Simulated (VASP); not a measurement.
# YIn (Pm-3m) in VASP: electric field gradients with r2SCAN

Aim: the electric field gradients of YIn with r2SCAN.

All numbers are computed with VASP 6.6.1; they aren't measurements. Logs are shortened: lines on timing, memory, paths and dates and some standing lists are left out, and cuts for length are marked.

## (1) The crystal as given

The structure is cubic, space group Pm-3m (No. 221). Conventional cell: a = 3.810 Å, b = 3.810 Å, c = 3.810 Å, α = 90.00°, β = 90.00°, γ = 90.00°. Around Y (site symmetry m-3m) lie 8 In at 3.30 Å. In (site symmetry m-3m) is surrounded by 8 Y at 3.30 Å.

## (2) Electric field gradients, r2SCAN

The input, POSCAR:

```
YIn
1.0
    3.8100000000      0.0000000000      0.0000000000
    0.0000000000      3.8100000000      0.0000000000
    0.0000000000      0.0000000000      3.8100000000
Y In
1 1
Direct
    0.5000000000      0.5000000000      0.5000000000
    0.0000000000      0.0000000000      0.0000000000
```

The input, INCAR.step1:

```
SYSTEM = YIn
  PREC = Accurate
  ENCUT = 520
  ISMEAR = -1
  SIGMA = 0.05
  LREAL = .FALSE.
  LASPH = .TRUE.
  NELM = 100
  NBANDS = 19
  GGA = PE
  ALGO = Normal
  EDIFF = 1E-4
  LWAVE = .TRUE.
  LCHARG = .FALSE.
```

The input, INCAR.step2:

```
SYSTEM = YIn
  PREC = Accurate
  ENCUT = 520
  EDIFF = 1E-8
  ISMEAR = -1
  SIGMA = 0.05
  LREAL = .FALSE.
  LASPH = .TRUE.
  NELM = 100
  ALGO = Normal
  ISIF = 2
  LWAVE = .FALSE.
  LCHARG = .FALSE.
  METAGGA = R2SCAN
  LMIXTAU = .TRUE.
  LEFG = .TRUE.
  NBANDS = 19
  ISTART = 1
```

The input, KPOINTS:

```
regular mesh
0
G
  10 10 10
  0 0 0
```

Potentials or basis: VASP PAW PBE potentials, release 64 (Y_sv, In_d).

Launch:

```
$ cat potpaw_PBE.64/Y_sv/POTCAR potpaw_PBE.64/In_d/POTCAR > POTCAR
$ cp INCAR.step1 INCAR
$ mpirun -np 1 vasp_std > vasp.out
$ cp INCAR.step2 INCAR
$ mpirun -np 1 vasp_std > vasp.out
```

OUTCAR:

```text
SYSTEM = YIn
   PREC = Accurate
   ENCUT = 520
   EDIFF = 1E-8
   ISMEAR = -1
   LREAL = .FALSE.
   LASPH = .TRUE.
   NELM = 100
   ISIF = 2
   METAGGA = R2SCAN
   ISTART = 1

 ion  position               nearest neighbor table
   1  0.500  0.500  0.500-   2 3.30   2 3.30   2 3.30   2 3.30   2 3.30   2 3.30   2 3.30   2 3.30

   2  0.000  0.000  0.000-   1 3.30   1 3.30   1 3.30   1 3.30   1 3.30   1 3.30   1 3.30   1 3.30

  LATTYP: Found a simple cubic cell.
 ALAT       =     3.8100000000

  Lattice vectors:

 A1 = (   3.8100000000,   0.0000000000,   0.0000000000)
 A2 = (   0.0000000000,   3.8100000000,   0.0000000000)
 A3 = (   0.0000000000,   0.0000000000,   3.8100000000)

Analysis of symmetry for initial positions (statically):
=====================================================================
 Subroutine PRICEL returns:
 Original cell was already a primitive cell.

 Routine SETGRP: Setting up the symmetry group for a
 simple cubic supercell.

 Subroutine GETGRP returns: Found 48 space group operations
 (whereof 48 operations were pure point group operations)
 out of a pool of 48 trial point group operations.

The static configuration has the point symmetry O_h .

Analysis of symmetry for dynamics (positions and initial velocities):
=====================================================================
 Subroutine PRICEL returns:
 Original cell was already a primitive cell.

 Routine SETGRP: Setting up the symmetry group for a
 simple cubic supercell.

 Subroutine GETGRP returns: Found 48 space group operations
 (whereof 48 operations were pure point group operations)
 out of a pool of 48 trial point group operations.

The dynamic configuration has the point symmetry O_h .

 Subroutine INISYM returns: Found 48 space group operations
 (whereof 48 operations are pure point group operations),
 and found     1 'primitive' translations

----------------------------------------------------------------------------------------

                                     Primitive cell

  volume of cell :      55.3063

  direct lattice vectors                    reciprocal lattice vectors
     3.810000000  0.000000000  0.000000000     0.262467192  0.000000000  0.000000000
     0.000000000  3.810000000  0.000000000     0.000000000  0.262467192  0.000000000
[... 116 lines left out ...]
 non-spin polarized calculation
  energy-cutoff  :      520.00
  volume of cell :       55.31
 maximum number of plane-waves:      1504
   NGX = 15   NGY = 15   NGZ = 15

 number of electron      23.9999987 magnetization

 Free energy of the ion-electron system (eV)
  ---------------------------------------------------
  ext. energy  EPLUGINS =         0.00000000
  ---------------------------------------------------
  free energy    TOTEN  =       -44.08146483 eV

  energy without entropy =      -44.07389095  energy(sigma->0) =      -44.07767789

 E-fermi :   5.8109     XC(G=0): -10.8481

 val. band max:        5.8106884952   @ k =   0.5000   0.5000   0.3000
 cond. band min:       5.8775031020   @ k =   0.4000   0.1000   0.0000
 fundamental gap:      0.0668146068
 Fermi energy:         5.8108716584

 k-point     1 :       0.0000    0.0000    0.0000
  band No.  band energies     occupation
      1     -39.0018      2.00000
      2     -18.2533      2.00000
      3     -18.2533      2.00000
      4     -18.2533      2.00000
      5      -9.2405      2.00000
      6      -9.2405      2.00000
[... 505 lines left out ...]
      6      -9.1823      2.00000
[... 11 lines left out ...]
     18      11.9645      0.00000
     19      13.8233      0.00000

 [... further k-points ...]
[... 5 lines left out ...]
  --------------------------------------------------------------------------------------
  -------------------------------------------------------------------------------------
  Total       -0.8768314     -0.8768314     -0.8768314      0.0000000      0.0000000      0.0000000
  in kB      -25.4010541    -25.4010541    -25.4010541      0.0000000      0.0000000      0.0000000
  external PRESSURE =     -25.4010541 kB  Pullay stress =       0.0000000 kB

 VOLUME and BASIS-vectors are now :
 -----------------------------------------------------------------------------
  energy-cutoff  :      520.00
  volume of cell :       55.31
      direct lattice vectors                 reciprocal lattice vectors
     3.810000000  0.000000000  0.000000000     0.262467192  0.000000000  0.000000000
     0.000000000  3.810000000  0.000000000     0.000000000  0.262467192  0.000000000
     0.000000000  0.000000000  3.810000000     0.000000000  0.000000000  0.262467192

 POSITION                                       TOTAL-FORCE (eV/Angst)
 -----------------------------------------------------------------------------------
      1.90500      1.90500      1.90500         0.000000      0.000000      0.000000
      0.00000      0.00000      0.00000         0.000000      0.000000      0.000000
 -----------------------------------------------------------------------------------
    total drift:                               -0.000000      0.000000      0.000000

  FREE ENERGIE OF THE ION-ELECTRON SYSTEM (eV)
  ---------------------------------------------------
  free  energy   TOTEN  =       -44.0814648327 eV

  energy  without entropy=      -44.0738909461  energy(sigma->0) =      -44.07767789

 Electric field gradients (V/A^2)
---------------------------------------------------------------------
 ion       V_xx      V_yy      V_zz      V_xy      V_xz      V_yz
---------------------------------------------------------------------
   1       0.000    -0.000    -0.000    -0.000    -0.000     0.000
   2      -0.000    -0.000    -0.000     0.000     0.000    -0.000
---------------------------------------------------------------------

 Electric field gradients after diagonalization (V/A^2)
 (convention: |V_zz| > |V_xx| > |V_yy|)
----------------------------------------------------------------------
 ion       V_xx      V_yy      V_zz     asymmetry (V_yy - V_xx)/ V_zz
----------------------------------------------------------------------
   1      -0.000     0.000    -0.000      -0.458
   2      -0.000    -0.000    -0.000      -0.006
----------------------------------------------------------------------

           NMR quadrupolar parameters

 Cq : quadrupolar parameter    Cq=e*Q*V_zz/h
 eta: asymmetry parameters     (V_yy - V_xx)/ V_zz
 Q  : nuclear electric quadrupole moment in mb (millibarn)
----------------------------------------------------------------------
 ion       Cq(MHz)       eta       Q (mb)
----------------------------------------------------------------------
   1      -0.000      -0.458       1.000
   2      -0.000      -0.006       1.000
----------------------------------------------------------------------
```

OUTCAR.step1:

```text
SYSTEM = YIn
   PREC = Accurate
   ENCUT = 520
   ISMEAR = -1
   LREAL = .FALSE.
   LASPH = .TRUE.
[... 750 lines left out ...]
      1.90500      1.90500      1.90500         0.000000      0.000000      0.000000
      0.00000      0.00000      0.00000         0.000000      0.000000      0.000000
 -----------------------------------------------------------------------------------
    total drift:                                0.000000      0.000000      0.000000

  FREE ENERGIE OF THE ION-ELECTRON SYSTEM (eV)
  ---------------------------------------------------
  free  energy   TOTEN  =        -9.9992977836 eV

  energy  without entropy=       -9.9909637062  energy(sigma->0) =       -9.99513074
```

Run time: 3.4 min. Hardware: 1 thread of AMD EPYC 7R43 (Zen 3), shared host; peak memory 0.19 GiB.

What came out:

```yaml
Free_energy: -44.0815 eV
Pressure: -2.5 GPa
Band_gap_on_the_k_mesh: none (metal or under the smearing width)
```

Electric field gradients, principal values (V/Å²):
| atom | Vxx | Vyy | Vzz |
| --- | --- | --- | --- |
| 1 Y | 0.000 | 0.000 | 0.000 |
| 2 In | 0.000 | 0.000 | 0.000 |

Caveat: the PAW data sets were made with another functional, which shifts forces and pressure a little.
